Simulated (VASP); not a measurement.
# LiMg (P4/mmm) in VASP: a series of runs

Runs on LiMg. Level: r2SCAN. Tasks: single point.

Everything below comes from runs of VASP 6.6.1. Logs are shortened: lines on timing, memory, paths and dates and some standing lists are left out, and cuts for length are marked.

**1. The cell of the first run**

It takes space group P4/mmm (No. 123, tetragonal). Conventional cell: a = 3.501 Å, b = 3.501 Å, c = 3.342 Å, α = 90.00°, β = 90.00°, γ = 90.00°. Li (site symmetry 4/mmm) has 8 Mg at 2.99 Å and 6 Li at 3.34 to 3.50 Å within 3.9 Å. Within 3.9 Å of Mg (site symmetry 4/mmm) lie 8 Li at 2.99 Å and 6 Mg at 3.34 to 3.50 Å.

**2. Single point, r2SCAN (biaxial strain in the a-b plane: +2.0 %, then relaxed in part)**

POSCAR reads:

```
LiMg
1.0
    3.5006050791      0.0000000000      0.0000000000
    0.0000000000      3.5006050791      0.0000000000
    0.0000000000      0.0000000000      3.3418209196
Li Mg
1 1
Direct
    0.0000000000      0.0000000000      0.0000000000
    0.5000000000      0.5000000000      0.5000000000
```

INCAR.step1 reads:

```
SYSTEM = LiMg
ALGO = Normal
EDIFF = 1E-4
ENCUT = 520
GGA = PE
ISMEAR = 0
LASPH = .TRUE.
LCHARG = .FALSE.
LREAL = .FALSE.
LWAVE = .TRUE.
NBANDS = 10
NELM = 60
PREC = Accurate
SIGMA = 0.1
```

INCAR.step2 reads:

```
SYSTEM = LiMg
ALGO = Normal
EDIFF = 1E-6
ENCUT = 520
ISIF = 2
ISMEAR = 0
ISTART = 1
LASPH = .TRUE.
LCHARG = .TRUE.
LELF = .TRUE.
LMIXTAU = .TRUE.
LREAL = .FALSE.
LVHAR = .TRUE.
LWAVE = .FALSE.
METAGGA = R2SCAN
NBANDS = 10
NELM = 60
PREC = Accurate
SIGMA = 0.1
```

KPOINTS reads:

```
k-points
0
G
  12 12 12
  0 0 0
```

Potentials or basis: VASP PAW PBE potentials, release 64 (Li_sv, Mg).

Launch:

```console
$ cat potpaw_PBE.64/Li_sv/POTCAR potpaw_PBE.64/Mg/POTCAR > POTCAR
$ cp INCAR.step1 INCAR
$ mpirun -np 1 vasp_std > vasp.out
$ cp INCAR.step2 INCAR
$ mpirun -np 1 vasp_std > vasp.out
```

OUTCAR:

```text
SYSTEM = LiMg
   EDIFF = 1E-6
   ENCUT = 520
   ISIF = 2
   ISMEAR = 0
   ISTART = 1
   LASPH = .TRUE.
   LREAL = .FALSE.
   METAGGA = R2SCAN
   NELM = 60
   PREC = Accurate

 ion  position               nearest neighbor table
   1  0.000  0.000  0.000-   2 2.99   2 2.99   2 2.99   2 2.99   2 2.99   2 2.99   2 2.99   2 2.99

   2  0.500  0.500  0.500-   1 2.99   1 2.99   1 2.99   1 2.99   1 2.99   1 2.99   1 2.99   1 2.99

  LATTYP: Found a simple tetragonal cell.
 ALAT       =     3.5006050791
 C/A-ratio  =     0.9546409389

  Lattice vectors:

 A1 = (   3.5006050791,   0.0000000000,   0.0000000000)
 A2 = (   0.0000000000,   3.5006050791,   0.0000000000)
 A3 = (   0.0000000000,   0.0000000000,   3.3418209196)

Analysis of symmetry for initial positions (statically):
=====================================================================
 Subroutine PRICEL returns:
 Original cell was already a primitive cell.

 Routine SETGRP: Setting up the symmetry group for a
 simple tetragonal supercell.

 Subroutine GETGRP returns: Found 16 space group operations
 (whereof 16 operations were pure point group operations)
 out of a pool of 16 trial point group operations.

The static configuration has the point symmetry D_4h.

Analysis of symmetry for dynamics (positions and initial velocities):
=====================================================================
 Subroutine PRICEL returns:
 Original cell was already a primitive cell.

 Routine SETGRP: Setting up the symmetry group for a
 simple tetragonal supercell.

 Subroutine GETGRP returns: Found 16 space group operations
 (whereof 16 operations were pure point group operations)
 out of a pool of 16 trial point group operations.

The dynamic configuration has the point symmetry D_4h.

 Subroutine INISYM returns: Found 16 space group operations
 (whereof 16 operations are pure point group operations),
 and found     1 'primitive' translations

----------------------------------------------------------------------------------------

                                     Primitive cell

  volume of cell :      40.9515

  direct lattice vectors                    reciprocal lattice vectors
     3.500605079  0.000000000  0.000000000     0.285664900  0.000000000  0.000000000
     0.000000000  3.500605079  0.000000000     0.000000000  0.285664900  0.000000000
     0.000000000  0.000000000  3.341820920     0.000000000  0.000000000  0.299238057

  length of vectors
     3.500605079  3.500605079  3.341820920     0.285664900  0.285664900  0.299238057

  position of ions in fractional coordinates (direct lattice)
     0.000000000  0.000000000  0.000000000
     0.500000000  0.500000000  0.500000000

  ion indices of the primitive-cell ions
   primitive index   ion index
                 1           1
                 2           2

----------------------------------------------------------------------------------------

 KPOINTS: k-points

Automatic generation of k-mesh.
 Grid dimensions read from file:
 generate k-points for:   12   12   12

 Generating k-lattice:

  Cartesian coordinates                     Fractional coordinates (reciprocal lattice)
     0.023805408  0.000000000  0.000000000     0.083333333  0.000000000  0.000000000
     0.000000000  0.023805408  0.000000000     0.000000000  0.083333333  0.000000000
     0.000000000  0.000000000  0.024936505     0.000000000  0.000000000  0.083333333

  Length of vectors
     0.023805408  0.023805408  0.024936505

  Shift w.r.t. Gamma in fractional coordinates (k-lattice)
     0.000000000  0.000000000  0.000000000

 Subroutine IBZKPT returns following result:
 ===========================================

 Found    196 irreducible k-points:

 Following reciprocal coordinates:
            Coordinates               Weight
  0.000000  0.000000  0.000000      1.000000
  0.083333  0.000000  0.000000      4.000000
  0.166667  0.000000  0.000000      4.000000
  0.250000  0.000000  0.000000      4.000000
  0.333333  0.000000  0.000000      4.000000
  0.416667  0.000000  0.000000      4.000000
[... 16 lines left out ...]
  0.333333  0.333333  0.000000      4.000000
  0.416667  0.333333  0.000000      8.000000
 [... further k-points ...]
   k-points           NKPTS =    196   k-points in BZ     NKDIM =    196   number of bands    NBANDS=     10
   number of dos      NEDOS =    301   number of ions     NIONS =      2
   total plane-waves  NPLWV =  21952
   dimension x,y,z NGX =    28 NGY =   28 NGZ =   28
   dimension x,y,z NGXF=    56 NGYF=   56 NGZF=   56
   ions per type =               1   1
   NGX,Y,Z   is equivalent  to a cutoff of  13.30, 13.30, 13.93 a.u.
   NGXF,Y,Z  is equivalent  to a cutoff of  26.59, 26.59, 27.86 a.u.
 SYSTEM =  LiMg
   PREC   = accura    normal or accurate (medium, high low for compatibility)
   ISTART =      1    job   : 0-new  1-cont  2-samecut
   ICHARG =      0    charge: 1-file 2-atom 10-const
   ISPIN  =      1    spin polarized calculation?
   LNONCOLLINEAR =      F non collinear calculations
   LSORBIT =      F    spin-orbit coupling
   LASPH  =      T    aspherical Exc in radial PAW
   ENCUT  =  520.0 eV  38.22 Ry    6.18 a.u.   6.51  6.51  6.21*2*pi/ulx,y,z
   NELM   =     60;   NELMIN=  2; NELMDL=  0     # of ELM steps
   EDIFF  = 0.1E-05   stopping-criterion for ELM
   LREAL  =      F    real-space projection
   EDIFFG = 0.1E-04   stopping-criterion for IOM
   NSW    =      0    number of steps for IOM
   IBRION =     -1    ionic relax: 0-MD 1-quasi-New 2-CG
   NFREE  =      0    steps in history (QN), initial steepest desc. (CG)
   ISIF   =      2    stress and relaxation
   ISYM   =      2    0-nonsym 1-usesym 2-fastsym
   POTIM  = 0.5000    time-step for ionic-motion
   TEBEG  =    0.0;   TEEND  =   0.0 temperature during run
   PSTRESS=    0.0 pullay stress
   NELECT =       5.0000    total number of electrons
   NUPDOWN=      -1.0000    fix difference up-down
   EMIN   =  10.00;   EMAX   =-10.00  energy-range for DOS
   EFERMI =   0.00;   METHOD = LEGACY
   ISMEAR =     0;   SIGMA  =   0.10  broadening in eV -4-tet -1-fermi 0-gaus
   EFERMI_NEDOS =   21; number of points for ismear=-14 and -15
   IALGO  =     38    algorithm
   IMIX   =      4    mixing-type and parameters
     AMIX     =   0.40;   BMIX     =  1.00
     AMIX_MAG =   1.60;   BMIX_MAG =  1.00
  volume/ion in A,a.u.               =      20.48       138.18
  Fermi-wavevector in a.u.,A,eV,Ry     =   0.812160  1.534760  8.974460  0.659604
  Thomas-Fermi vector in A             =   1.921652
   LORBIT       =      0    0 simple, 1 ext, 2 COOP (PROOUT), +10 PAW based schemes
   METAGGA = R2SCAN    functional components
   LHFCALC =     F    Hartree Fock is set to
   AEXX    =    0.0000 exact exchange contribution
   IVDW    =     0    specifies the selected vdW correction
   LEPSILON=     F    determine dielectric tensor
   LRPA    =     F    only Hartree local field effects (RPA)
 non-spin polarized calculation
 Gauss-broadening in eV      SIGMA  =   0.10
  energy-cutoff  :      520.00
  volume of cell :       40.95
 maximum number of plane-waves:      1122
 NGX is ok and might be reduce to    28
   NGX = 13   NGY = 13   NGZ = 13

 number of electron       5.0000006 magnetization

 Free energy of the ion-electron system (eV)
  ---------------------------------------------------
  ext. energy  EPLUGINS =         0.00000000
  ---------------------------------------------------
  free energy    TOTEN  =        -6.64363952 eV

  energy without entropy =       -6.63899477  energy(sigma->0) =       -6.64131715

 E-fermi :   1.7212     XC(G=0):  -8.5096

 val. band max:        1.7092378461   @ k =   0.4167   0.1667   0.4167
 cond. band min:       1.7215065906   @ k =   0.3333   0.3333   0.5000
 fundamental gap:      0.0122687444
 Fermi energy:         1.7211959363

 k-point     1 :       0.0000    0.0000    0.0000
  band No.  band energies     occupation
      1     -45.9240      2.00000
      2      -4.1596      2.00000
      3       6.7946      0.00000
      4       6.7946      0.00000
      5       7.6096      0.00000
      6       8.0148      0.00000
      7       8.1344      0.00000
      8      14.3961      0.00000
      9      18.3393      0.00000
     10      18.7295      0.00000

 k-point     2 :       0.0833    0.0000    0.0000
  band No.  band energies     occupation
      1     -45.9239      2.00000
      2      -4.0795      2.00000
      3       5.4925      0.00000
      4       6.8773      0.00000
      5       8.0466      0.00000
      6       8.0964      0.00000
      7       9.1495      0.00000
      8      14.4789      0.00000
      9      16.8355      0.00000
     10      17.8929      0.00000

 k-point     3 :       0.1667    0.0000    0.0000
  band No.  band energies     occupation
      1     -45.9236      2.00000
      2      -3.8407      2.00000
      3       3.9273      0.00000
      4       7.1247      0.00000
      5       8.3235      0.00000
      6       8.3410      0.00000
      7      10.8227      0.00000
      8      14.7473      0.00000
      9      15.1717      0.00000
     10      16.3057      0.00000

 k-point     4 :       0.2500    0.0000    0.0000
  band No.  band energies     occupation
      1     -45.9233      2.00000
      2      -3.4474      2.00000
      3       2.4763      0.00000
      4       7.5355      0.00000
      5       8.7463      0.00000
      6       8.7517      0.00000
      7      12.2378      0.00000
      8      13.6246      0.00000
      9      14.7974      0.00000
     10      15.0705      0.00000
[... 222 lines left out ...]
 k-point    22 :       0.5000    0.2500    0.0000
  band No.  band energies     occupation
      1     -45.9218      2.00000
      2      -1.0461      2.00000
      3       0.0389      2.00000
      4       5.3573      0.00000
      5       6.0724      0.00000
      6      11.2783      0.00000
      7      12.2853      0.00000
      8      13.2341      0.00000
      9      14.9272      0.00000
     10      17.1959      0.00000

 k-point    23 :       0.3333    0.3333    0.0000
  band No.  band energies     occupation
      1     -45.9218      2.00000
      2      -1.6243      2.00000
      3       1.6318      1.79362
      4       3.4497      0.00000
      5       6.6732      0.00000
      6      10.6223      0.00000
      7      12.9851      0.00000
      8      14.4830      0.00000
      9      15.0337      0.00000
     10      15.5205      0.00000

 k-point    24 :       0.4167    0.3333    0.0000
  band No.  band energies     occupation
      1     -45.9215      2.00000
      2      -0.9502      2.00000
      3       0.9891      2.00000
      4       3.5761      0.00000
      5       5.5828      0.00000
      6      11.3266      0.00000
      7      13.5273      0.00000
      8      13.5558      0.00000
      9      15.2323      0.00000
     10      15.5226      0.00000

 [... further k-points ...]

------------------------ aborting loop because EDIFF is reached ----------------------------------------

  FORCE on cell =-STRESS in cart. coord.  units (eV):
  Direction    XX          YY          ZZ          XY          YZ          ZX
  --------------------------------------------------------------------------------------
  -------------------------------------------------------------------------------------
  Total       -0.2330895     -0.2330895     -0.1160482      0.0000000      0.0000000      0.0000000
  in kB       -9.1193483     -9.1193483     -4.5402486      0.0000000      0.0000000      0.0000000
  external PRESSURE =      -7.5929817 kB  Pullay stress =       0.0000000 kB

 VOLUME and BASIS-vectors are now :
 -----------------------------------------------------------------------------
  energy-cutoff  :      520.00
  volume of cell :       40.95
      direct lattice vectors                 reciprocal lattice vectors
     3.500605079  0.000000000  0.000000000     0.285664900  0.000000000  0.000000000
     0.000000000  3.500605079  0.000000000     0.000000000  0.285664900  0.000000000
     0.000000000  0.000000000  3.341820920     0.000000000  0.000000000  0.299238057

 POSITION                                       TOTAL-FORCE (eV/Angst)
 -----------------------------------------------------------------------------------
      0.00000      0.00000      0.00000         0.000000      0.000000      0.000000
      1.75030      1.75030      1.67091         0.000000      0.000000      0.000000
 -----------------------------------------------------------------------------------
    total drift:                                0.000000     -0.000000     -0.000000

  FREE ENERGIE OF THE ION-ELECTRON SYSTEM (eV)
  ---------------------------------------------------
  free  energy   TOTEN  =        -6.6436395225 eV

  energy  without entropy=       -6.6389947739  energy(sigma->0) =       -6.64131715
```

Run time: 4 min. Hardware: 1 thread of Intel Xeon Platinum 8488C (Sapphire Rapids), shared host; peak memory 0.22 GiB.

What came out:

* Free energy: -6.6436 eV
* Band gap on the k mesh: zero (an odd number of electrons rules out a gap without spin polarisation)

Levels at points of the mesh, in eV from the Fermi level:
```
           k point  band 1  band 2  band 3  band 4  band 5  band 6
(0.00, 0.00, 0.00)  -47.65   -5.88    5.07    5.07    5.89    6.29
(0.50, 0.00, 0.00)  -47.64   -3.57   -2.22    7.63    8.60    8.66
(0.50, 0.50, 0.00)  -47.64   -0.78   -0.78    0.16    2.16   11.43
(0.00, 0.00, 0.50)  -47.64   -3.22   -2.03    7.86    7.86    8.72
(0.50, 0.00, 0.50)  -47.64   -0.58   -0.49    0.61    2.35   10.65
(0.50, 0.50, 0.50)  -47.64    2.46    2.49    2.49    2.58    2.82
```

Caveat: the cell differs from its parent crystal (biaxial strain in the a-b plane: +2.0 %, then relaxed in part); the cutoff is under 1.25 times the usual one of these potentials, so pressure, stress and relaxed cells hold a basis-set (Pulay) error; the PAW data sets were made with another functional, which shifts forces and pressure a little.

**3. Single point, r2SCAN (biaxial strain in the a-b plane: +2.0 %)**

POSCAR, as its differences from that of step 2:

```diff
@@ -4,3 +4,3 @@
     0.0000000000      3.5006050791      0.0000000000
-    0.0000000000      0.0000000000      3.3418209196
+    0.0000000000      0.0000000000      3.3885190618
 Li Mg
```

INCAR.step1 reads:

```
PREC = Accurate
ENCUT = 520
ISMEAR = 0
SIGMA = 0.1
LREAL = F
LASPH = T
NELM = 80
NBANDS = 10
GGA = PE
ALGO = Normal
EDIFF = 1E-4
LWAVE = T
LCHARG = F
```

INCAR.step2 reads:

```
PREC = Accurate
ENCUT = 520
EDIFF = 1E-6
ISMEAR = 0
SIGMA = 0.1
LREAL = F
LASPH = T
NELM = 80
ALGO = Normal
ISIF = 2
LWAVE = F
LCHARG = F
METAGGA = R2SCAN
LMIXTAU = T
NBANDS = 10
ISTART = 1
```

KPOINTS reads:

```
regular mesh
0
Gamma
  12 12 12
```

Potentials or basis: VASP PAW PBE potentials, release 64 (Li_sv, Mg).

Launch:

```console
$ cat potpaw_PBE.64/Li_sv/POTCAR potpaw_PBE.64/Mg/POTCAR > POTCAR
$ cp INCAR.step1 INCAR
$ mpirun -np 1 vasp_std > vasp.out
$ cp INCAR.step2 INCAR
$ mpirun -np 1 vasp_std > vasp.out
```

Wall time 5.5 min (1 thread of Intel Xeon Platinum 8488C (Sapphire Rapids), shared host); peak memory 0.23 GiB.

Results (log left out):

* Free energy: -6.6425 eV
* Band gap on the k mesh: zero (an odd number of electrons rules out a gap without spin polarisation)

Levels at points of the mesh, in eV from the Fermi level:
| k point | band 1 | band 2 | band 3 | band 4 | band 5 | band 6 | band 7 | band 8 |
| --- | --- | --- | --- | --- | --- | --- | --- | --- |
| (0.00, 0.00, 0.00) | -47.68 | -5.84 | 5.14 | 5.14 | 5.94 | 5.98 | 6.31 | 12.46 |
| (0.50, 0.00, 0.00) | -47.68 | -3.52 | -2.19 | 7.70 | 8.49 | 8.64 | 8.66 | 9.54 |
| (0.50, 0.50, 0.00) | -47.67 | -0.73 | -0.73 | 0.21 | 2.17 | 11.16 | 12.31 | 12.31 |
| (0.00, 0.00, 0.50) | -47.67 | -3.28 | -2.06 | 7.86 | 7.86 | 8.67 | 8.91 | 8.91 |
| (0.50, 0.00, 0.50) | -47.67 | -0.59 | -0.53 | 0.53 | 2.31 | 10.63 | 11.59 | 11.72 |
| (0.50, 0.50, 0.50) | -47.67 | 2.45 | 2.47 | 2.47 | 2.59 | 2.75 | 2.75 | 5.07 |

Caveat: the cell differs from its parent crystal (biaxial strain in the a-b plane: +2.0 %); the cutoff is under 1.25 times the usual one of these potentials, so pressure, stress and relaxed cells hold a basis-set (Pulay) error; the PAW data sets were made with another functional, which shifts forces and pressure a little.

**4. Single point, r2SCAN (biaxial strain in the a-b plane: +4.0 %)**

POSCAR reads:

```
LiMg
1.0
    3.5692443943      0.0000000000      0.0000000000
    0.0000000000      3.5692443943      0.0000000000
    0.0000000000      0.0000000000      3.3473629599
Li Mg
1 1
Direct
    0.0000000000      0.0000000000      0.0000000000
    0.5000000000      0.5000000000      0.5000000000
```

INCAR.step1 reads:

```
SYSTEM = LiMg
PREC     = Accurate       ! precision mode
ENCUT    = 520            ! plane-wave cutoff, eV
ISMEAR   = 0              ! smearing method
SIGMA    = 0.1            ! smearing width, eV
LREAL    = .False.        ! projectors in reciprocal space
LASPH    = .True.         ! aspherical terms in the spheres
NELM     = 80             ! most SCF steps
NBANDS   = 10             ! bands
GGA      = PE             ! functional
ALGO     = Normal         ! electronic algorithm
EDIFF    = 1E-4           ! SCF threshold, eV
LWAVE    = .True.         ! write WAVECAR
LCHARG   = .False.        ! write CHGCAR
```

INCAR.step2 reads:

```
SYSTEM = LiMg
PREC     = Accurate       ! precision mode
ENCUT    = 520            ! plane-wave cutoff, eV
EDIFF    = 1E-6           ! SCF threshold, eV
ISMEAR   = 0              ! smearing method
SIGMA    = 0.1            ! smearing width, eV
LREAL    = .False.        ! projectors in reciprocal space
LASPH    = .True.         ! aspherical terms in the spheres
NELM     = 80             ! most SCF steps
ALGO     = Normal         ! electronic algorithm
ISIF     = 2              ! what is computed and relaxed
LWAVE    = .False.        ! write WAVECAR
LCHARG   = .True.         ! write CHGCAR
METAGGA  = R2SCAN         ! meta-GGA
LMIXTAU  = .True.       
LELF     = .True.         ! ELF
LVHAR    = .True.       
NBANDS   = 10             ! bands
ISTART   = 1
```

KPOINTS reads:

```
Automatic mesh
0
Gamma
  12 12 12
  0 0 0
```

Launch:

```console
$ cat potpaw_PBE.64/Li_sv/POTCAR potpaw_PBE.64/Mg/POTCAR > POTCAR
$ cp INCAR.step1 INCAR
$ mpirun -np 1 vasp_std > vasp.out
$ cp INCAR.step2 INCAR
$ mpirun -np 1 vasp_std > vasp.out
```

It took 5.4 min on 1 thread of Intel Xeon Platinum 8488C (Sapphire Rapids), shared host; peak memory 0.23 GiB.

The run converged. Its results:

- Free energy: -6.6323 eV
- Band gap on the k mesh: zero (an odd number of electrons rules out a gap without spin polarisation)

Levels at points of the mesh, in eV from the Fermi level:
```tsv
k point	band 1	band 2	band 3	band 4	band 5	band 6	band 7	band 8
(0.00, 0.00, 0.00)	-47.81	-5.76	4.79	4.79	5.69	6.36	6.44	12.29
(0.50, 0.00, 0.00)	-47.81	-3.56	-2.18	7.32	8.12	8.41	8.86	9.85
(0.50, 0.50, 0.00)	-47.81	-0.81	-0.81	-0.04	2.09	11.39	12.46	12.59
(0.00, 0.00, 0.50)	-47.81	-3.08	-1.93	7.63	7.63	8.56	8.62	8.62
(0.50, 0.00, 0.50)	-47.81	-0.54	-0.43	0.57	2.36	10.34	11.18	11.28
(0.50, 0.50, 0.50)	-47.80	2.43	2.43	2.48	2.48	2.76	2.76	4.86
```

Caveat: the cell differs from its parent crystal (biaxial strain in the a-b plane: +4.0 %); the cutoff is under 1.25 times the usual one of these potentials, so pressure, stress and relaxed cells hold a basis-set (Pulay) error; the PAW data sets were made with another functional, which shifts forces and pressure a little.

**5. The runs side by side**

```csv
cell,gap on the mesh (eV)
"a = 3.501, b = 3.501, c = 3.342 Å, 2 atoms",none
"a = 3.501, b = 3.501, c = 3.389 Å, 2 atoms",none
"a = 3.569, b = 3.569, c = 3.347 Å, 2 atoms",none
```

Alike in all rows: task single point; level r2SCAN; potentials or basis VASP PAW PBE potentials, release 64 (Li_sv, Mg); no spin polarisation; k mesh 12 × 12 × 12; cutoff (eV) 520; smearing gaussian 0.1 eV.

Caveats: the cutoff is under 1.25 times the usual one of these potentials, so pressure, stress and relaxed cells hold a basis-set (Pulay) error; the PAW data sets were made with another functional, which shifts forces and pressure a little.

Total energies depend on the potentials used, so only differences within one code and one set of settings carry meaning.
